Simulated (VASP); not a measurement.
Write an ASE script for VASP 6.6.1 that does the following.

* Task: density of states
* Functional: TPSS
* Dispersion: D3
* Potentials or basis: VASP PAW PBE potentials, release 64 (Sm_3, Ba_sv, Sb, O), 4f in core
* Cutoff: 520 eV
* k mesh: 6 × 6 × 6
* Occupations: tetrahedron
* Spin: collinear spin, zero start
* Starting moments: [0.0, 0.0, 0.0, 0.0, 0.0, 0.0, 0.0, 0.0, 0.0, 0.0] μB
* Further INCAR settings: ALGO = Normal; EDIFF = 1.00e-06; NBANDS = 51

The structure of Ba2SmSbO6 lies in Ba2SmSbO6.cif:

```cif
data_Ba2SmSbO6
_cell_length_a 8.61489441
_cell_length_b 8.61489441
_cell_length_c 8.61489441
_cell_angle_alpha 90.00000000
_cell_angle_beta 90.00000000
_cell_angle_gamma 90.00000000
_space_group_name_H-M_alt 'Fm-3m'
_space_group_name_Hall '-F 4 2 3'
_space_group_IT_number 225
loop_
_space_group_symop_operation_xyz
'x,y,z'
'-x,-y,-z'
'-y,x,z'
'y,-x,-z'
'-x,-y,z'
'x,y,-z'
'y,-x,z'
'-y,x,-z'
'x,-y,-z'
'-x,y,z'
'-y,-x,-z'
'y,x,z'
'-x,y,-z'
'x,-y,z'
'y,x,-z'
'-y,-x,z'
'z,x,y'
'-z,-x,-y'
'z,-y,x'
'-z,y,-x'
'z,-x,-y'
'-z,x,y'
'z,y,-x'
'-z,-y,x'
'-z,x,-y'
'z,-x,y'
'-z,-y,-x'
'z,y,x'
'-z,-x,y'
'z,x,-y'
'-z,y,x'
'z,-y,-x'
'y,z,x'
'-y,-z,-x'
'x,z,-y'
'-x,-z,y'
'-y,z,-x'
'y,-z,x'
'-x,z,y'
'x,-z,-y'
'-y,-z,x'
'y,z,-x'
'-x,-z,-y'
'x,z,y'
'y,-z,-x'
'-y,z,x'
'x,-z,y'
'-x,z,-y'
'x,y+1/2,z+1/2'
'-x,-y+1/2,-z+1/2'
'-y,x+1/2,z+1/2'
'y,-x+1/2,-z+1/2'
'-x,-y+1/2,z+1/2'
'x,y+1/2,-z+1/2'
'y,-x+1/2,z+1/2'
'-y,x+1/2,-z+1/2'
'x,-y+1/2,-z+1/2'
'-x,y+1/2,z+1/2'
'-y,-x+1/2,-z+1/2'
'y,x+1/2,z+1/2'
'-x,y+1/2,-z+1/2'
'x,-y+1/2,z+1/2'
'y,x+1/2,-z+1/2'
'-y,-x+1/2,z+1/2'
'z,x+1/2,y+1/2'
'-z,-x+1/2,-y+1/2'
'z,-y+1/2,x+1/2'
'-z,y+1/2,-x+1/2'
'z,-x+1/2,-y+1/2'
'-z,x+1/2,y+1/2'
'z,y+1/2,-x+1/2'
'-z,-y+1/2,x+1/2'
'-z,x+1/2,-y+1/2'
'z,-x+1/2,y+1/2'
'-z,-y+1/2,-x+1/2'
'z,y+1/2,x+1/2'
'-z,-x+1/2,y+1/2'
'z,x+1/2,-y+1/2'
'-z,y+1/2,x+1/2'
'z,-y+1/2,-x+1/2'
'y,z+1/2,x+1/2'
'-y,-z+1/2,-x+1/2'
'x,z+1/2,-y+1/2'
'-x,-z+1/2,y+1/2'
'-y,z+1/2,-x+1/2'
'y,-z+1/2,x+1/2'
'-x,z+1/2,y+1/2'
'x,-z+1/2,-y+1/2'
'-y,-z+1/2,x+1/2'
'y,z+1/2,-x+1/2'
'-x,-z+1/2,-y+1/2'
'x,z+1/2,y+1/2'
'y,-z+1/2,-x+1/2'
'-y,z+1/2,x+1/2'
'x,-z+1/2,y+1/2'
'-x,z+1/2,-y+1/2'
'x+1/2,y,z+1/2'
'-x+1/2,-y,-z+1/2'
'-y+1/2,x,z+1/2'
'y+1/2,-x,-z+1/2'
'-x+1/2,-y,z+1/2'
'x+1/2,y,-z+1/2'
'y+1/2,-x,z+1/2'
'-y+1/2,x,-z+1/2'
'x+1/2,-y,-z+1/2'
'-x+1/2,y,z+1/2'
'-y+1/2,-x,-z+1/2'
'y+1/2,x,z+1/2'
'-x+1/2,y,-z+1/2'
'x+1/2,-y,z+1/2'
'y+1/2,x,-z+1/2'
'-y+1/2,-x,z+1/2'
'z+1/2,x,y+1/2'
'-z+1/2,-x,-y+1/2'
'z+1/2,-y,x+1/2'
'-z+1/2,y,-x+1/2'
'z+1/2,-x,-y+1/2'
'-z+1/2,x,y+1/2'
'z+1/2,y,-x+1/2'
'-z+1/2,-y,x+1/2'
'-z+1/2,x,-y+1/2'
'z+1/2,-x,y+1/2'
'-z+1/2,-y,-x+1/2'
'z+1/2,y,x+1/2'
'-z+1/2,-x,y+1/2'
'z+1/2,x,-y+1/2'
'-z+1/2,y,x+1/2'
'z+1/2,-y,-x+1/2'
'y+1/2,z,x+1/2'
'-y+1/2,-z,-x+1/2'
'x+1/2,z,-y+1/2'
'-x+1/2,-z,y+1/2'
'-y+1/2,z,-x+1/2'
'y+1/2,-z,x+1/2'
'-x+1/2,z,y+1/2'
'x+1/2,-z,-y+1/2'
'-y+1/2,-z,x+1/2'
'y+1/2,z,-x+1/2'
'-x+1/2,-z,-y+1/2'
'x+1/2,z,y+1/2'
'y+1/2,-z,-x+1/2'
'-y+1/2,z,x+1/2'
'x+1/2,-z,y+1/2'
'-x+1/2,z,-y+1/2'
'x+1/2,y+1/2,z'
'-x+1/2,-y+1/2,-z'
'-y+1/2,x+1/2,z'
'y+1/2,-x+1/2,-z'
'-x+1/2,-y+1/2,z'
'x+1/2,y+1/2,-z'
'y+1/2,-x+1/2,z'
'-y+1/2,x+1/2,-z'
'x+1/2,-y+1/2,-z'
'-x+1/2,y+1/2,z'
'-y+1/2,-x+1/2,-z'
'y+1/2,x+1/2,z'
'-x+1/2,y+1/2,-z'
'x+1/2,-y+1/2,z'
'y+1/2,x+1/2,-z'
'-y+1/2,-x+1/2,z'
'z+1/2,x+1/2,y'
'-z+1/2,-x+1/2,-y'
'z+1/2,-y+1/2,x'
'-z+1/2,y+1/2,-x'
'z+1/2,-x+1/2,-y'
'-z+1/2,x+1/2,y'
'z+1/2,y+1/2,-x'
'-z+1/2,-y+1/2,x'
'-z+1/2,x+1/2,-y'
'z+1/2,-x+1/2,y'
'-z+1/2,-y+1/2,-x'
'z+1/2,y+1/2,x'
'-z+1/2,-x+1/2,y'
'z+1/2,x+1/2,-y'
'-z+1/2,y+1/2,x'
'z+1/2,-y+1/2,-x'
'y+1/2,z+1/2,x'
'-y+1/2,-z+1/2,-x'
'x+1/2,z+1/2,-y'
'-x+1/2,-z+1/2,y'
'-y+1/2,z+1/2,-x'
'y+1/2,-z+1/2,x'
'-x+1/2,z+1/2,y'
'x+1/2,-z+1/2,-y'
'-y+1/2,-z+1/2,x'
'y+1/2,z+1/2,-x'
'-x+1/2,-z+1/2,-y'
'x+1/2,z+1/2,y'
'y+1/2,-z+1/2,-x'
'-y+1/2,z+1/2,x'
'x+1/2,-z+1/2,y'
'-x+1/2,z+1/2,-y'
loop_
_atom_site_label
_atom_site_type_symbol
_atom_site_symmetry_multiplicity
_atom_site_Wyckoff_symbol
_atom_site_fract_x
_atom_site_fract_y
_atom_site_fract_z
_atom_site_occupancy
Sm1 Sm 4 b 0.5000000000 0.0000000000 0.0000000000 1
Ba1 Ba 8 c 0.2500000000 0.2500000000 0.7500000000 1
Sb1 Sb 4 a 0.0000000000 0.0000000000 0.0000000000 1
O1 O 24 e 0.0000000000 0.0000000000 0.7650000000 1
```

The cell isn't the ideal one: volume scaled by 1.04.

These files were run (other wordings do the same):

run.py

```python
from ase.calculators.vasp import Vasp
from ase.dft.dos import DOS
from ase.io import read

atoms = read('Ba2SmSbO6.cif', primitive_cell=True, subtrans_included=False)
calc = Vasp(
    directory='calc',
    xc='tpss',
    pp='PBE',
    setups='recommended',
    prec='Accurate',
    encut=520,
    ediff=1e-06,
    ismear=-5,
    sigma=0.05,
    lreal=False,
    lasph=True,
    nelm=150,
    algo='Normal',
    isif=2,
    lwave=False,
    lcharg=False,
    ispin=2,
    lorbit=11,
    lmaxmix=6,
    lmixtau=True,
    ivdw=11,
    kpts=[6, 6, 6],
    gamma=True,
    nbands=51,
    magmom=[0.0, 0.0, 0.0, 0.0, 0.0, 0.0, 0.0, 0.0, 0.0, 0.0],
)
atoms.calc = calc

print('energy (eV):', atoms.get_potential_energy())
print('free energy (eV):', atoms.get_potential_energy(force_consistent=True))
print('forces (eV/A):')
print(atoms.get_forces())
print('stress (eV/A^3, Voigt):', atoms.get_stress())
print('Fermi level (eV):', calc.get_fermi_level())
print('moment (muB):', atoms.get_magnetic_moment())
print('site moments (muB):', atoms.get_magnetic_moments())
dos = DOS(calc, width=0.1, window=(-10, 10), npts=201)
print('E - E_F (eV), DOS (1/eV)')
for e, g in zip(dos.get_energies(), dos.get_dos()):
    print(f'{e:8.3f} {g:10.4f}')
```

Potentials or basis: VASP PAW PBE potentials, release 64 (Sm_3, Ba_sv, Sb, O), 4f in core.

Launch:

```console
$ python run.py
```

It gave:

* Pressure: -4.1 GPa
* Largest force: 0.384 eV/Å
* Band gap on the k mesh: 3.68 eV, direct
* Net moment: 0.00 μB per cell
* Valence electrons inside the program's atomic spheres: Sm 9.12; Ba 7.84; Sb 2.19; O 4.99
* Dispersion energy per atom: -0.219 eV

Caveat: the magnetic or orbital state may not be the lowest; the PAW data sets were made with another functional, which shifts forces and pressure a little; spin-orbit coupling is left out, which moves the levels of the heavy elements; the 4f electrons are frozen in the core as for a trivalent ion, so they carry no moment and show no levels.

Wall time 24 min on 1 thread of Intel(R) Xeon(R) Platinum 8175M CPU @ 2.50GHz (Skylake/Cascade Lake), with other jobs on the host, peak memory 0.59 GiB.
